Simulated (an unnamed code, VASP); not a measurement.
# Cu2O (Cuprite): VASP beside the unnamed code, part 3 of 3

One calculation is typed for both programs; each brings its own data sets and cutoff. How far apart do they land?

VASP 6.6.1 and the unnamed code.

So far. Step 4 (Differences): Among the levels compared (up to four filled and three empty ones at each point), filled levels agree within 13 meV and empty ones within 25 meV.

### 6. VASP: band structure, B3LYP

Level of this step: B3LYP, no spin polarisation; plane waves and PAW (Cu, O) (VASP).

The same cell, functional (in two slightly different forms), mesh and smearing now go to VASP, with its own data sets and cutoff.

The input, INCAR:

```
SYSTEM = Cu2O
PREC = Accurate
ENCUT = 520
EDIFF = 1E-06
NELM = 100
ISMEAR = 0
SIGMA = 0.02
LREAL = .FALSE.
ALGO = Normal
LHFCALC = .TRUE.
AEXX = 0.2
GGA = B3
AGGAX = 0.72
AGGAC = 0.81
ALDAC = 0.19
LASPH = .TRUE.
NBANDS = 34
PRECFOCK = Fast
HFRCUT = -1
LORBIT = 11
LWAVE = .FALSE.
LCHARG = .FALSE.
KPAR = 2
```

The input, POSCAR:

```
Cu2O
1.0
    4.2685000000      0.0000000000      0.0000000000
    0.0000000000      4.2685000000      0.0000000000
    0.0000000000      0.0000000000      4.2685000000
Cu O
4 2
Direct
    0.2500000000      0.2500000000      0.2500000000
    0.2500000000      0.7500000000      0.7500000000
    0.7500000000      0.7500000000      0.2500000000
    0.7500000000      0.2500000000      0.7500000000
    0.0000000000      0.0000000000      0.0000000000
    0.5000000000      0.5000000000      0.5000000000
```

The input, KPOINTS:

```
Automatic mesh
0
Gamma
3 3 3
0 0 0
```

The input, KPOINTS_OPT:

```
Line mode
6
Line-mode
Reciprocal
  0.00000000   0.00000000   0.00000000 GAMMA
  0.00000000   0.50000000   0.00000000 X

  0.00000000   0.50000000   0.00000000 X
  0.50000000   0.50000000   0.00000000 M

  0.50000000   0.50000000   0.00000000 M
  0.00000000   0.00000000   0.00000000 GAMMA

  0.00000000   0.00000000   0.00000000 GAMMA
  0.50000000   0.50000000   0.50000000 R

  0.50000000   0.50000000   0.50000000 R
  0.00000000   0.50000000   0.00000000 X

  0.50000000   0.50000000   0.00000000 M
  0.50000000   0.50000000   0.50000000 R
```

The projector-augmented-wave data sets are Cu and O (PBE family, release 64).

Launch:

```bash
mpirun -np 8 vasp_std
```

Numbers of over 12 decimals in the logs are rounded to 6 here.

What it wrote:

```text
[banner, memory and clock lines left out]
running    8 mpi-ranks, on    1 nodes
[...]
[... a notice as in an earlier step ...]

 [... a notice as in an earlier step ...]

 LDA part: xc-table for (Slater(with rela. corr.)+VWN3), standard interpolation
 [... a notice as in an earlier step ...]

 found WAVECAR, reading the header
  number of bands has changed, file:    34 present:    36
  trying to continue reading WAVECAR, but it might fail
 POSCAR, INCAR and KPOINTS ok, starting setup
[...]
HFRCUT set to (new)   7.943898
 reading WAVECAR
 random initialization beyond band           34
 the WAVECAR file was read successfully
 initial charge from wavefunction
 entering main loop
       N       E                     dE             d eps       ncg     rms          rms(c)
DAV:   1    -0.305404106637E+02   -0.30540E+02   -0.19271E+00   424   0.263E+01    0.323E+00
DAV:   2    -0.303381668172E+02    0.20224E+00   -0.14603E+00   356   0.227E+01    0.640E-01
[...]
1 F= -.30364929E+02 E0= -.30364929E+02  d E =-.808612E-40
 Start KPOINTS_OPT (optional k-point list driver)
k-point batch [1-4\36]
       N       E                     dE             ncg
DAV:   1     0.243073432234E+04    0.14303E+04      288
DAV:   2     0.227058978726E+03   -0.22037E+04      288
DAV:   3    -0.160553247523E+03   -0.38761E+03      372
DAV:   4    -0.193730827357E+03   -0.33178E+02      428
DAV:   5    -0.194519263645E+03   -0.78844E+00      448
DAV:   6    -0.194525756487E+03   -0.64928E-02      440
DAV:   7    -0.194525830302E+03   -0.73815E-04      408
DAV:   8    -0.194525832761E+03   -0.24593E-05      320
DAV:   9    -0.194525832869E+03   -0.10722E-06      256
[...]
k-point batch [33-36\36]
       N       E                     dE             ncg
DAV:   1     0.238113302893E+04   -0.55490E+04      288
DAV:   2     0.180558116024E+03   -0.22006E+04      292
DAV:   3    -0.172814395946E+03   -0.35337E+03      368
DAV:   4    -0.202277683690E+03   -0.29463E+02      376
DAV:   5    -0.202970038084E+03   -0.69235E+00      352
DAV:   6    -0.202981025028E+03   -0.10987E-01      360
DAV:   7    -0.202981235289E+03   -0.21026E-03      352
DAV:   8    -0.202981243904E+03   -0.86145E-05      296
DAV:   9    -0.202981244247E+03   -0.34376E-06      184
```

Hardware: 8 MPI ranks of Intel Xeon 6975P-C (Granite Rapids), shared host.

OUTCAR, selected parts (step 6):

```text
 POSITION                                       TOTAL-FORCE (eV/Angst)
 -----------------------------------------------------------------------------------
      1.06713      1.06713      1.06713         0.000000      0.000000     -0.000000
      1.06713      3.20138      3.20138        -0.000000     -0.000000     -0.000000
      3.20138      3.20138      1.06713        -0.000000      0.000000     -0.000000
      3.20138      1.06713      3.20138         0.000000      0.000000      0.000000
      0.00000      0.00000      0.00000        -0.000000     -0.000000      0.000000
      2.13425      2.13425      2.13425         0.000000     -0.000000     -0.000000
 -----------------------------------------------------------------------------------
    total drift:                                0.000092      0.000087      0.000053

  FREE ENERGIE OF THE ION-ELECTRON SYSTEM (eV)
  ---------------------------------------------------
  free  energy   TOTEN  =       -30.3649288743 eV

  energy  without entropy=      -30.3649288743  energy(sigma->0) =      -30.36492887

[... 2 parts as in an earlier step ...]

[... 1 further part left out ...]
[key lines of the parts left out:]
E-fermi :   3.8678
```

### 7. Comparison

What differs besides the data sets and the points named for the pairs above, as far as they apply: the cutoff is 420 eV in the unnamed code and 520 eV in VASP; VASP's log shows a relativistic correction to its local exchange, the unnamed code's none. Total energies have different zeros and are not compared.

The two programs side by side:

```csv
quantity,unnamed code,VASP,difference
gap over the path points (eV),2.442,2.470,-0.028
```

Levels at points of the path, from each program's valence-band top (eV; 4 filled, then empty):

```csv
k (reciprocal lattice),unnamed code,VASP
0.000 0.000 0.000,-2.12 0.00 0.00 0.00 2.44 3.05 3.05,-2.12 0.00 0.00 0.00 2.47 3.09 3.09
0.000 0.300 0.000,-1.92 -1.73 -0.19 -0.19 3.23 4.32 4.60,-1.92 -1.71 -0.20 -0.20 3.25 4.34 4.62
0.000 0.500 0.000,-1.61 -1.61 -0.34 -0.34 4.26 4.26 6.14,-1.61 -1.61 -0.34 -0.34 4.27 4.27 6.17
0.300 0.500 0.000,-1.67 -1.67 -0.57 -0.57 4.12 4.12 5.89,-1.66 -1.66 -0.57 -0.57 4.15 4.15 5.91
0.500 0.500 0.000,-1.64 -1.64 -0.69 -0.69 3.84 3.84 5.93,-1.63 -1.63 -0.69 -0.69 3.87 3.87 5.94
0.200 0.200 0.000,-2.03 -1.19 -0.49 -0.17 3.12 4.18 4.62,-2.02 -1.17 -0.49 -0.18 3.14 4.21 4.63
0.100 0.100 0.100,-2.18 -0.45 -0.45 -0.07 2.72 3.73 3.73,-2.19 -0.44 -0.44 -0.07 2.74 3.75 3.75
0.400 0.400 0.400,-1.07 -0.84 -0.80 -0.80 4.35 4.61 4.61,-1.07 -0.84 -0.80 -0.80 4.38 4.63 4.63
0.400 0.500 0.400,-0.91 -0.90 -0.87 -0.71 4.28 4.44 4.68,-0.91 -0.89 -0.87 -0.70 4.30 4.46 4.71
0.100 0.500 0.100,-1.70 -1.58 -0.43 -0.39 4.26 4.36 5.82,-1.69 -1.58 -0.43 -0.39 4.27 4.38 5.84
```

Among the levels compared (up to four filled and three empty ones at each point), filled levels agree within 16 meV and empty ones within 33 meV.

### 8. Results

```json
{
 "difference in gap over the path points (band structure, r2SCAN-EpsX)": "-0.0086 eV",
 "difference in gap over the path points (band structure, B3LYP)": "-0.028 eV"
}
```

The difference in gap over the path points is -0.028 eV (band structure, B3LYP), within the 0.08 eV picked in this series as the mark of a large difference. Differences of this kind measure data sets and numerical settings, not the functional's error against experiment.

[Lines on the potential files, build, host, timing and source positions are cut from VASP's logs without a mark.]

[Logs are printed without paths, hosts, clocks, repeated set-up lines and the standing remarks that a program may print on its own settings, such as how far it seeks lower states.]

[Hosts, paths, dates, database ids (printed as entryN), source tags and the programs' standing remarks are cut or masked in the printed files.]
